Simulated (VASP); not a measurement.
# K16S7 (a cell with a defect) in VASP: single point with PBE0

Aim: the single point of K16S7 (a cell with a defect) with PBE0.

All numbers are computed with VASP 6.6.1; they aren't measurements. Logs are shortened: lines on timing, memory, paths and dates and some standing lists are left out, and cuts for length are marked.

## 1. The cell of the first run

The cell holds a defect, 23 atoms: a = 10.373 Å, b = 10.373 Å, c = 10.373 Å, α = 60.00°, β = 60.00°, γ = 60.00°.

## 2. Single point, PBE0

The input, POSCAR:

```
K16S7
1.0
    0.0000000000      7.3348350018      7.3348350018
    7.3348350018      0.0000000000      7.3348350018
    7.3348350018      7.3348350018      0.0000000000
K S
16 7
Direct
    0.3685850090      0.3687434712      0.3692511370
    0.1224917055      0.1235397739      0.1240455889
    0.3680962822      0.3691401053      0.8940356920
    0.1224832601      0.1235797327      0.6304758566
    0.3683242712      0.8935424043      0.3691452637
    0.1230448809      0.6299025575      0.1240166778
    0.3696139703      0.8769612799      0.8766538349
    0.1065495615      0.6311568513      0.6316493708
    0.8929248093      0.3694122229      0.3692966978
    0.6293455164      0.1233350374      0.1235908648
    0.8767216227      0.3703665585      0.8769393283
    0.6304686050      0.1065407827      0.6316679947
    0.8758830969      0.8765513656      0.3707771322
    0.6305597131      0.6315313377      0.1067552605
    0.8758359843      0.8766142364      0.8775086660
    0.6308085727      0.6307078594      0.6315258265
   -0.0004867935     -0.0000295707      0.0004494909
   -0.0007605017      0.0001919593      0.5007026515
   -0.0007242767      0.5001626630      0.0008833973
   -0.0000965116      0.5003059029      0.5004611760
    0.4991644764      0.0003421212      0.0002839345
    0.4992203607     -0.0001788606      0.5004804394
    0.4999354381      0.4998891547      0.0003670935
```

The input, INCAR.step1:

```
SYSTEM = K16S7
PREC = Accurate
ENCUT = 520
EDIFF = 1E-5
ISMEAR = 0
SIGMA = 0.01
LREAL = Auto
LASPH = .True.
NELM = 100
ALGO = Normal
ISIF = 2
LWAVE = .True.
LCHARG = .False.
GGA = PE
NBANDS = 110
LUSENCCL = .False.
```

The input, INCAR.step2:

```
SYSTEM = K16S7
PREC = Accurate
ENCUT = 520
EDIFF = 1E-6
ISMEAR = 0
SIGMA = 0.01
LREAL = Auto
LASPH = .True.
NELM = 100
ALGO = Normal
ISIF = 2
LWAVE = .False.
LCHARG = .False.
GGA = PE
LHFCALC = .True.
AEXX = 0.25
PRECFOCK = Fast
ISTART = 1
NBANDS = 110
LUSENCCL = .False.
```

The input, KPOINTS:

```
regular mesh
0
Gamma
  1 1 1
  0 0 0
```

Potentials or basis: VASP PAW PBE potentials, release 64 (K_sv, S).

Started as:

```
> cat potpaw_PBE.64/K_sv/POTCAR potpaw_PBE.64/S/POTCAR > POTCAR
> cp INCAR.step1 INCAR
> mpirun -np 1 vasp_gam > vasp.out
> cp INCAR.step2 INCAR
> mpirun -np 1 vasp_gam > vasp.out
```

OUTCAR:

```text
SYSTEM = K16S7
   PREC = Accurate
   ENCUT = 520
   EDIFF = 1E-6
   ISMEAR = 0
   LREAL = Auto
   LASPH = .True.
   NELM = 100
   ISIF = 2
   GGA = PE
   LHFCALC = .True.
   AEXX = 0.25
   PRECFOCK = Fast
   ISTART = 1

 ion  position               nearest neighbor table
   1  0.369  0.369  0.369-  20 3.13  23 3.13  22 3.13   6 3.60  10 3.61   4 3.61
   2  0.122  0.124  0.124-  17 3.13  19 3.19  18 3.19  21 3.19   5 3.60   9 3.61   3 3.61  11 3.62
                            13 3.62   7 3.62
   3  0.368  0.369  0.894-  19 3.13  21 3.13  23 3.13   6 3.60  10 3.60   2 3.61
   4  0.122  0.124  0.630-  17 3.13  18 3.19  20 3.19  22 3.19   9 3.60   1 3.61   5 3.61  11 3.62
                             7 3.62  15 3.62
   5  0.368  0.894  0.369-  22 3.12  21 3.13  18 3.13  10 3.60   2 3.60   4 3.61
   6  0.123  0.630  0.124-  17 3.13  20 3.19  19 3.19  23 3.19   9 3.60   3 3.60   1 3.60  13 3.62
                             7 3.62  15 3.62
   7  0.370  0.877  0.877-  17 3.13  22 3.19  21 3.19  23 3.19  12 3.60  14 3.61  16 3.61   4 3.62
                             6 3.62   2 3.62
   8  0.107  0.631  0.632-  20 3.13  18 3.13  19 3.13  11 3.60  15 3.61  13 3.61
   9  0.893  0.369  0.369-  19 3.12  20 3.13  18 3.13   6 3.60   4 3.60   2 3.61
  10  0.629  0.123  0.124-  17 3.14  21 3.19  23 3.19  22 3.19   5 3.60   3 3.60   1 3.61  15 3.61
                            13 3.62  11 3.63
  11  0.877  0.370  0.877-  17 3.14  19 3.19  20 3.19  23 3.19   8 3.60  14 3.60  16 3.61   2 3.62
                             4 3.62  10 3.63
  12  0.630  0.107  0.632-  21 3.13  18 3.13  22 3.13   7 3.60  13 3.60  15 3.61
  13  0.876  0.877  0.371-  17 3.14  20 3.19  22 3.19  18 3.19  12 3.60  16 3.60   8 3.61   6 3.62
                             2 3.62  10 3.62
  14  0.631  0.632  0.107-  23 3.13  19 3.13  21 3.13  15 3.60  11 3.60   7 3.61
  15  0.876  0.877  0.878-  17 3.13  19 3.19  21 3.19  18 3.19  14 3.60  12 3.61   8 3.61  10 3.61
                             4 3.62   6 3.62
  16  0.631  0.631  0.632-  23 3.13  20 3.13  22 3.13  13 3.60  11 3.61   7 3.61
  17  1.000  1.000  0.000-   4 3.13  15 3.13   6 3.13   7 3.13   2 3.13  10 3.14  13 3.14  11 3.14

  18  0.999  0.000  0.501-  12 3.13   8 3.13   5 3.13   9 3.13   4 3.19   2 3.19  15 3.19  13 3.19

  19  0.999  0.500  0.001-   9 3.12  14 3.13   3 3.13   8 3.13  11 3.19  15 3.19   2 3.19   6 3.19

  20  1.000  0.500  0.500-   8 3.13   1 3.13   9 3.13  16 3.13  13 3.19   6 3.19  11 3.19   4 3.19

  21  0.499  0.000  0.000-  12 3.13   3 3.13  14 3.13   5 3.13  10 3.19   7 3.19   2 3.19  15 3.19

  22  0.499  1.000  0.500-   5 3.12   1 3.13  16 3.13  12 3.13   7 3.19  13 3.19   4 3.19  10 3.19

  23  0.500  0.500  0.000-  14 3.13  16 3.13   1 3.13   3 3.13  10 3.19  11 3.19   6 3.19   7 3.19

  LATTYP: Found a face centered cubic cell.
 ALAT       =    14.6696700036

  Lattice vectors:

 A1 = (   0.0000000000,   7.3348350018,   7.3348350018)
 A2 = (   7.3348350018,   0.0000000000,   7.3348350018)
 A3 = (   7.3348350018,   7.3348350018,   0.0000000000)

Analysis of symmetry for initial positions (statically):
=====================================================================
 Subroutine PRICEL returns:
 Original cell was already a primitive cell.

 Routine SETGRP: Setting up the symmetry group for a
 face centered cubic supercell.

 Subroutine GETGRP returns: Found  1 space group operations
 (whereof  1 operations were pure point group operations)
 out of a pool of 48 trial point group operations.

The static configuration has the point symmetry C_1 .

Analysis of symmetry for dynamics (positions and initial velocities):
=====================================================================
 Subroutine PRICEL returns:
 Original cell was already a primitive cell.

 Routine SETGRP: Setting up the symmetry group for a
 face centered cubic supercell.

 Subroutine GETGRP returns: Found  1 space group operations
 (whereof  1 operations were pure point group operations)
 out of a pool of 48 trial point group operations.

The dynamic configuration has the point symmetry C_1 .

 Subroutine INISYM returns: Found  1 space group operations
 (whereof  1 operations are pure point group operations),
 and found     1 'primitive' translations

----------------------------------------------------------------------------------------

                                     Primitive cell

  volume of cell :     789.2254

  direct lattice vectors                    reciprocal lattice vectors
     0.000000000  7.334835002  7.334835002    -0.068167859  0.068167859  0.068167859
     7.334835002  0.000000000  7.334835002     0.068167859 -0.068167859  0.068167859
     7.334835002  7.334835002  0.000000000     0.068167859  0.068167859 -0.068167859

  length of vectors
    10.373023137 10.373023137 10.373023137     0.118070196  0.118070196  0.118070196

  position of ions in fractional coordinates (direct lattice)
     0.368585009  0.368743471  0.369251137
     0.122491706  0.123539774  0.124045589
     0.368096282  0.369140105  0.894035692
     0.122483260  0.123579733  0.630475857
     0.368324271  0.893542404  0.369145264
     0.123044881  0.629902558  0.124016678
[... 15 lines left out ...]
     0.499220361  0.999821139  0.500480439
     0.499935438  0.499889155  0.000367094

  ion indices of the primitive-cell ions
   primitive index   ion index
                 1           1
                 2           2
                 3           3
                 4           4
                 5           5
                 6           6
[... 15 lines left out ...]
                22          22
                23          23

----------------------------------------------------------------------------------------

 KPOINTS: regular mesh

Automatic generation of k-mesh.
 Grid dimensions read from file:
 generate k-points for:    1    1    1

 Generating k-lattice:

  Cartesian coordinates                     Fractional coordinates (reciprocal lattice)
    -0.068167859  0.068167859  0.068167859     1.000000000  0.000000000  0.000000000
     0.068167859 -0.068167859  0.068167859     0.000000000  1.000000000  0.000000000
     0.068167859  0.068167859 -0.068167859     0.000000000  0.000000000  1.000000000

  Length of vectors
     0.118070196  0.118070196  0.118070196

  Shift w.r.t. Gamma in fractional coordinates (k-lattice)
     0.000000000  0.000000000  0.000000000

 Subroutine IBZKPT returns following result:
 ===========================================

 Found      1 irreducible k-points:

 Following reciprocal coordinates:
            Coordinates               Weight
  0.000000  0.000000  0.000000      1.000000
   k-points           NKPTS =      1   k-points in BZ     NKDIM =      1   number of bands    NBANDS=    110
   number of dos      NEDOS =    301   number of ions     NIONS =     23
   total plane-waves  NPLWV = 512000
   dimension x,y,z NGX =    80 NGY =   80 NGZ =   80
   dimension x,y,z NGXF=   160 NGYF=  160 NGZF=  160
   ions per type =              16   7
   NGX,Y,Z   is equivalent  to a cutoff of  12.82, 12.82, 12.82 a.u.
   NGXF,Y,Z  is equivalent  to a cutoff of  25.64, 25.64, 25.64 a.u.
 SYSTEM =  K16S7
   PREC   = accura    normal or accurate (medium, high low for compatibility)
   ISTART =      1    job   : 0-new  1-cont  2-samecut
   ICHARG =      0    charge: 1-file 2-atom 10-const
   ISPIN  =      1    spin polarized calculation?
   LNONCOLLINEAR =      F non collinear calculations
   LSORBIT =      F    spin-orbit coupling
   LASPH  =      T    aspherical Exc in radial PAW
   ENCUT  =  520.0 eV  38.22 Ry    6.18 a.u.  19.29 19.29 19.29*2*pi/ulx,y,z
   NELM   =    100;   NELMIN=  2; NELMDL=  0     # of ELM steps
   EDIFF  = 0.1E-05   stopping-criterion for ELM
   LREAL  =      T    real-space projection
   EDIFFG = 0.1E-04   stopping-criterion for IOM
   NSW    =      0    number of steps for IOM
   IBRION =     -1    ionic relax: 0-MD 1-quasi-New 2-CG
   NFREE  =      0    steps in history (QN), initial steepest desc. (CG)
   ISIF   =      2    stress and relaxation
   ISYM   =      3    0-nonsym 1-usesym 2-fastsym
   POTIM  = 0.5000    time-step for ionic-motion
   TEBEG  =    0.0;   TEEND  =   0.0 temperature during run
   PSTRESS=    0.0 pullay stress
   NELECT =     186.0000    total number of electrons
   NUPDOWN=      -1.0000    fix difference up-down
   EMIN   =  10.00;   EMAX   =-10.00  energy-range for DOS
   EFERMI =   0.00;   METHOD = LEGACY
   ISMEAR =     0;   SIGMA  =   0.01  broadening in eV -4-tet -1-fermi 0-gaus
   EFERMI_NEDOS =   21; number of points for ismear=-14 and -15
   IALGO  =     38    algorithm
   IMIX   =      1    mixing-type and parameters
     AMIX     =   0.40;   BMIX     =  1.00
     AMIX_MAG =   1.60;   BMIX_MAG =  1.00
  volume/ion in A,a.u.               =      34.31       231.56
  Fermi-wavevector in a.u.,A,eV,Ry     =   1.011220  1.910928 13.912842  1.022565
  Thomas-Fermi vector in A             =   2.144256
   LORBIT       =      0    0 simple, 1 ext, 2 COOP (PROOUT), +10 PAW based schemes
   GGA     = PE    functional components
   LHFCALC =     T    Hartree Fock is set to
   PRECFOCK=fast      Normal, Fast or Accurate (Low or Medium for compatibility)
   ENCUT4O =  -1.0   cutoff for four orbital integrals eV
   NKREDX  =     1    reduce k-point grid by
   NKREDY  =     1    reduce k-point grid by
   NKREDZ  =     1    reduce k-point grid by
   AEXX    =    0.2500 exact exchange contribution
   HFSCREEN=    0.0000 screening length (either q_TF or 0.3 A-1)
   HFSCREENC=   0.0000 screening length for correlation (either q_TF or 0.3 A-1)
   ENCUTFOCK=  -1.0 apply spherical cutoff to Coloumb kernel
   IVDW    =     0    specifies the selected vdW correction
   LEPSILON=     F    determine dielectric tensor
   LRPA    =     F    only Hartree local field effects (RPA)
 non-spin polarized calculation
 Gauss-broadening in eV      SIGMA  =   0.01
  energy-cutoff  :      520.00
  volume of cell :      789.23
 maximum number of plane-waves:     10594
 NGX is ok and might be reduce to    80
  NGX = 40; NGY = 40; NGZ = 40

 number of electron     185.9999986 magnetization

 Free energy of the ion-electron system (eV)
  ---------------------------------------------------
  ext. energy  EPLUGINS =         0.00000000
  ---------------------------------------------------
  free energy    TOTEN  =       -85.32643246 eV

  energy without entropy =      -85.32643246  energy(sigma->0) =      -85.32643246

 E-fermi :   0.5503     XC(G=0):  -5.8284

 val. band max:        0.4764845350   @ k =   0.0000   0.0000   0.0000
 cond. band min:       3.3800090917   @ k =   0.0000   0.0000   0.0000
 fundamental gap:      2.9035245567
 Fermi energy:         0.5502827464

 k-point     1 :       0.0000    0.0000    0.0000
  band No.  band energies     occupation
      1     -33.1324      2.00000
      2     -33.1136      2.00000
      3     -33.1123      2.00000
      4     -33.1111      2.00000
      5     -33.1042      2.00000
      6     -33.1034      2.00000
[... 97 lines left out ...]
    104       5.4306      0.00000
    105       5.7501      0.00000
 [bands above 105 left out]

------------------------ aborting loop because EDIFF is reached ----------------------------------------

  FORCE on cell =-STRESS in cart. coord.  units (eV):
  Direction    XX          YY          ZZ          XY          YZ          ZX
  --------------------------------------------------------------------------------------
  -------------------------------------------------------------------------------------
  Total        5.8963643      5.8843360      5.9009843      0.0224840     -0.0017855     -0.0028586
  in kB       11.9699916     11.9455734     11.9793706      0.0456439     -0.0036246     -0.0058032
  external PRESSURE =      11.9649785 kB  Pullay stress =       0.0000000 kB

 VOLUME and BASIS-vectors are now :
 -----------------------------------------------------------------------------
  energy-cutoff  :      520.00
  volume of cell :      789.23
      direct lattice vectors                 reciprocal lattice vectors
     0.000000000  7.334835002  7.334835002    -0.068167859  0.068167859  0.068167859
     7.334835002  0.000000000  7.334835002     0.068167859 -0.068167859  0.068167859
     7.334835002  7.334835002  0.000000000     0.068167859  0.068167859 -0.068167859

 POSITION                                       TOTAL-FORCE (eV/Angst)
 -----------------------------------------------------------------------------------
      5.41307      5.41191      5.40818         0.030765      0.033191      0.032405
      1.81600      1.80831      1.80460         0.001607      0.008919      0.005654
      9.26519      9.25753      5.40751        -0.037515     -0.027456      0.033982
      5.53087      5.52283      1.80483        -0.009505     -0.002799      0.007199
      9.26161      5.40922      9.25558        -0.029015      0.030936     -0.031529
      5.52987      1.81216      5.52275        -0.006758      0.004894     -0.000869
[... 15 lines left out ...]
     11.00446      7.33264     10.99522         0.000381      0.002197      0.004776
      3.66930      3.66964      7.33355         0.001148     -0.006662     -0.001108
 -----------------------------------------------------------------------------------
    total drift:                               -0.028176     -0.002519      0.016611

  FREE ENERGIE OF THE ION-ELECTRON SYSTEM (eV)
  ---------------------------------------------------
  free  energy   TOTEN  =       -85.3264324550 eV

  energy  without entropy=      -85.3264324550  energy(sigma->0) =      -85.32643246
```

Wall time 2.8 min (1 × NVIDIA H100 80GB with 1 thread of AMD EPYC 7R13 (Zen 3), shared host); peak memory 1.7 GiB.

What came out:

```
Free energy   : -85.3264 eV
Pressure      : 1.2 GPa
Largest force : 0.059 eV/Å
```

Forces on the atoms (eV/Å):
```
K    0.031  0.033  0.032
K    0.002  0.009  0.006
K   -0.038 -0.027  0.034
K   -0.010 -0.003  0.007
K   -0.029  0.031 -0.032
K   -0.007  0.005 -0.001
K   -0.004  0.008 -0.002
K   -0.029  0.026  0.033
K    0.032 -0.029 -0.040
K    0.010 -0.003 -0.002
K    0.006 -0.010 -0.005
K    0.029 -0.031  0.038
K    0.006  0.005  0.002
K    0.030  0.035 -0.036
K   -0.010 -0.008  0.000
K   -0.025 -0.033 -0.029
S    0.007  0.001 -0.002
S   -0.001 -0.001 -0.001
S   -0.003 -0.001  0.005
S    0.000 -0.002 -0.007
S    0.002  0.002 -0.002
S    0.000  0.002  0.005
S    0.001 -0.007 -0.001
```

Levels at points of the mesh, in eV from the Fermi level:
| k point | band 91 | band 92 | band 93 | band 94 | band 95 | band 96 |
| --- | --- | --- | --- | --- | --- | --- |
| (0.00, 0.00, 0.00) | -2.07 | -2.07 | -0.07 | 2.83 | 2.96 | 2.96 |

Caveat: the k points lie up to 0.74 Å⁻¹ apart; the PAW data sets were made with another functional, which shifts forces and pressure a little.
